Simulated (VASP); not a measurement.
# PdPtAu (P3m1) in VASP: single point with LDA

Aim: the single point of PdPtAu with LDA.

All numbers are computed with VASP 6.6.1; they aren't measurements. Logs are shortened: lines on timing, memory, paths and dates and some standing lists are left out, and cuts for length are marked.

**1. The crystal as given**

The structure is trigonal, space group P3m1 (No. 156). The conventional cell has a = 2.850 Å, b = 2.850 Å, c = 6.986 Å, α = 90.00°, β = 90.00°, γ = 120.00°. Pd (site symmetry 3m) has 3 Pt at 2.78 Å and 6 Pd at 2.85 Å and 3 Au at 2.86 Å as nearest neighbours. Pt (site symmetry 3m) has 3 Pd at 2.78 Å and 6 Pt at 2.85 Å and 3 Au at 2.91 Å as nearest neighbours. Au (site symmetry 3m) is surrounded by 6 Au at 2.85 Å and 3 Pd at 2.86 Å and 3 Pt at 2.91 Å.

The cell comes from a database or a generator and needn't be the stable form of this composition.

**2. Single point, LDA**

The input, INCAR:

```
SYSTEM = PdPtAu
  PREC = Accurate
  ENCUT = 520
  EDIFF = 1E-6
  ISMEAR = -1
  SIGMA = 0.05
  LREAL = .FALSE.
  LASPH = .TRUE.
  NELM = 100
  ALGO = Normal
  ISIF = 2
  LWAVE = .FALSE.
  LCHARG = .FALSE.
  NBANDS = 22
```

The input, KPOINTS:

```
Automatic mesh
0
G
  4 4 2
  0 0 0
```

The input, POSCAR:

```
PdPtAu
1.0
    2.8495180000      0.0000000000      0.0000000000
   -1.4247590000      2.4677550000      0.0000000000
    0.0000000000      0.0000000000      6.9863810000
Pd Pt Au
1 1 1
Direct
    0.0000000000      0.0000000000      0.3379550000
    0.6666670000      0.3333330000      0.6590910000
    0.3333330000      0.6666670000      0.0029540000
```

Potentials or basis: VASP PAW LDA potentials, release 64 (Pd, Pt, Au).

Launch:

```
cat potpaw_LDA.64/Pd/POTCAR potpaw_LDA.64/Pt/POTCAR potpaw_LDA.64/Au/POTCAR > POTCAR
mpirun -np 1 vasp_std > vasp.out
```

OUTCAR:

```text
SYSTEM = PdPtAu
   PREC = Accurate
   ENCUT = 520
   EDIFF = 1E-6
   ISMEAR = -1
   LREAL = .FALSE.
   LASPH = .TRUE.
   NELM = 100
   ISIF = 2

 ion  position               nearest neighbor table
   1  0.000  0.000  0.338-   2 2.78   2 2.78   2 2.78   3 2.86   3 2.86   3 2.86
   2  0.667  0.333  0.659-   1 2.78   1 2.78   1 2.78   3 2.91   3 2.91   3 2.91
   3  0.333  0.667  0.003-   1 2.86   1 2.86   1 2.86   2 2.91   2 2.91   2 2.91

  LATTYP: Found a hexagonal cell.
 ALAT       =     2.8495180000
 C/A-ratio  =     2.4517764057

  Lattice vectors:

 A1 = (   2.8495180000,   0.0000000000,   0.0000000000)
 A2 = (  -1.4247590000,   2.4677550000,   0.0000000000)
 A3 = (   0.0000000000,   0.0000000000,   6.9863810000)

Analysis of symmetry for initial positions (statically):
=====================================================================
 Subroutine PRICEL returns:
 Original cell was already a primitive cell.

 Routine SETGRP: Setting up the symmetry group for a
 hexagonal supercell.

 Subroutine GETGRP returns: Found  6 space group operations
 (whereof  6 operations were pure point group operations)
 out of a pool of 24 trial point group operations.

The static configuration has the point symmetry C_3v.

Analysis of symmetry for dynamics (positions and initial velocities):
=====================================================================
 Subroutine PRICEL returns:
 Original cell was already a primitive cell.

 Routine SETGRP: Setting up the symmetry group for a
 hexagonal supercell.

 Subroutine GETGRP returns: Found  6 space group operations
 (whereof  6 operations were pure point group operations)
 out of a pool of 24 trial point group operations.

The dynamic configuration has the point symmetry C_3v.

 Subroutine INISYM returns: Found  6 space group operations
 (whereof  6 operations are pure point group operations),
 and found     1 'primitive' translations

----------------------------------------------------------------------------------------

                                     Primitive cell

  volume of cell :      49.1276

  direct lattice vectors                    reciprocal lattice vectors
     2.849518000  0.000000000  0.000000000     0.350936544  0.202613306  0.000000000
[... 67 lines left out ...]
   LSORBIT =      F    spin-orbit coupling
   LASPH  =      T    aspherical Exc in radial PAW
   ENCUT  =  520.0 eV  38.22 Ry    6.18 a.u.   5.30  5.30 12.99*2*pi/ulx,y,z
   NELM   =    100;   NELMIN=  2; NELMDL= -5     # of ELM steps
   EDIFF  = 0.1E-05   stopping-criterion for ELM
   LREAL  =      F    real-space projection
   EDIFFG = 0.1E-04   stopping-criterion for IOM
   NSW    =      0    number of steps for IOM
   IBRION =     -1    ionic relax: 0-MD 1-quasi-New 2-CG
   NFREE  =      0    steps in history (QN), initial steepest desc. (CG)
   ISIF   =      2    stress and relaxation
   ISYM   =      2    0-nonsym 1-usesym 2-fastsym
   POTIM  = 0.5000    time-step for ionic-motion
   TEBEG  =    0.0;   TEEND  =   0.0 temperature during run
   PSTRESS=    0.0 pullay stress
   NELECT =      31.0000    total number of electrons
   NUPDOWN=      -1.0000    fix difference up-down
   EMIN   =  10.00;   EMAX   =-10.00  energy-range for DOS
   EFERMI =   0.00;   METHOD = LEGACY
   ISMEAR =    -1;   SIGMA  =   0.05  broadening in eV -4-tet -1-fermi 0-gaus
   EFERMI_NEDOS =   21; number of points for ismear=-14 and -15
   IALGO  =     38    algorithm
   IMIX   =      4    mixing-type and parameters
     AMIX     =   0.40;   BMIX     =  1.00
     AMIX_MAG =   1.60;   BMIX_MAG =  1.00
  volume/ion in A,a.u.               =      16.38       110.51
  Fermi-wavevector in a.u.,A,eV,Ry     =   1.404172  2.653499 26.826575  1.971698
  Thomas-Fermi vector in A             =   2.526760
   LORBIT       =      0    0 simple, 1 ext, 2 COOP (PROOUT), +10 PAW based schemes
   GGA     = CA    functional components
   LHFCALC =     F    Hartree Fock is set to
   AEXX    =    0.0000 exact exchange contribution
   IVDW    =     0    specifies the selected vdW correction
   LEPSILON=     F    determine dielectric tensor
   LRPA    =     F    only Hartree local field effects (RPA)
 non-spin polarized calculation
  energy-cutoff  :      520.00
  volume of cell :       49.13
 maximum number of plane-waves:      1346
 NGX is ok and might be reduce to    24
   NGX = 11   NGY = 11   NGZ = 25

 number of electron      30.9999997 magnetization

 Free energy of the ion-electron system (eV)
  ---------------------------------------------------
  ext. energy  EPLUGINS =         0.00000000
  ---------------------------------------------------
  free energy    TOTEN  =       -18.33038518 eV

  energy without entropy =      -18.28983244  energy(sigma->0) =      -18.31010881

 E-fermi :   9.0736     XC(G=0): -13.0988

 val. band max:        9.0446607743   @ k =   0.5000   0.0000   0.5000
 cond. band min:       9.1420478175   @ k =   0.0000   0.0000   0.5000
 fundamental gap:      0.0973870432
 Fermi energy:         9.0736258111

 k-point     1 :       0.0000    0.0000    0.0000
  band No.  band energies     occupation
      1       0.1093      2.00000
      2       2.0040      2.00000
      3       3.6265      2.00000
      4       4.7926      2.00000
      5       4.7926      2.00000
      6       5.4699      2.00000
[... 189 lines left out ...]
     21      16.7802      0.00000
     22      18.2078      0.00000

------------------------ aborting loop because EDIFF is reached ----------------------------------------

  FORCE on cell =-STRESS in cart. coord.  units (eV):
  Direction    XX          YY          ZZ          XY          YZ          ZX
  --------------------------------------------------------------------------------------
  -------------------------------------------------------------------------------------
  Total       -5.1858819     -5.1858820     -3.0223045     -0.0000000      0.0000000     -0.0000000
  in kB     -169.1248771   -169.1248803    -98.5650827     -0.0000000      0.0000000     -0.0000000
  external PRESSURE =    -145.6049467 kB  Pullay stress =       0.0000000 kB

 VOLUME and BASIS-vectors are now :
 -----------------------------------------------------------------------------
  energy-cutoff  :      520.00
  volume of cell :       49.13
      direct lattice vectors                 reciprocal lattice vectors
     2.849518000  0.000000000  0.000000000     0.350936544  0.202613306  0.000000000
    -1.424759000  2.467755000  0.000000000     0.000000000  0.405226613  0.000000000
     0.000000000  0.000000000  6.986381000     0.000000000  0.000000000  0.143135623

 POSITION                                       TOTAL-FORCE (eV/Angst)
 -----------------------------------------------------------------------------------
      0.00000      0.00000      2.36108        -0.000000      0.000000     -0.308813
      1.42476      0.82258      4.60466        -0.000000      0.000000      0.259477
     -0.00000      1.64517      0.02064         0.000000     -0.000000      0.049335
 -----------------------------------------------------------------------------------
    total drift:                                0.000078     -0.000045      0.000020

  FREE ENERGIE OF THE ION-ELECTRON SYSTEM (eV)
  ---------------------------------------------------
  free  energy   TOTEN  =       -18.3303851798 eV

  energy  without entropy=      -18.2898324447  energy(sigma->0) =      -18.31010881
```

Wall time 6 s (1 thread of Intel Xeon 6975P-C (Granite Rapids), shared host); peak memory 0.16 GiB.

Results:

| Quantity | Value |
| --- | --- |
| Free energy | -18.3304 eV |
| Pressure | -14.6 GPa |
| Largest force | 0.309 eV/Å |
| Band gap on the k mesh | none (metal or under the smearing width) |

Forces in eV/Å, atoms in the order of the input:
```
Pd   0.000  0.000 -0.309
Pt   0.000  0.000  0.259
Au   0.000  0.000  0.049
```

Levels at points of the mesh, in eV from the Fermi level:
```csv
k point,band 11,band 12,band 13,band 14,band 15,band 16,band 17,band 18,band 19,band 20
"(0.00, 0.00, 0.00)",-2.60,-2.34,-2.00,-2.00,-1.11,-1.11,-0.48,-0.48,9.06,10.05
"(0.50, 0.00, 0.00)",-1.51,-0.21,-0.16,-0.05,0.18,1.77,1.85,2.58,5.22,6.17
"(0.00, 0.00, 0.50)",-2.72,-2.28,-2.28,-1.27,-1.27,-0.20,-0.20,0.07,5.16,14.70
"(0.50, 0.00, 0.50)",-1.47,-0.71,-0.42,-0.05,-0.03,0.14,2.32,2.79,4.91,8.20
```

Caveat: the k mesh is coarse (spacing up to 0.64 Å⁻¹), so the values aren't converged.
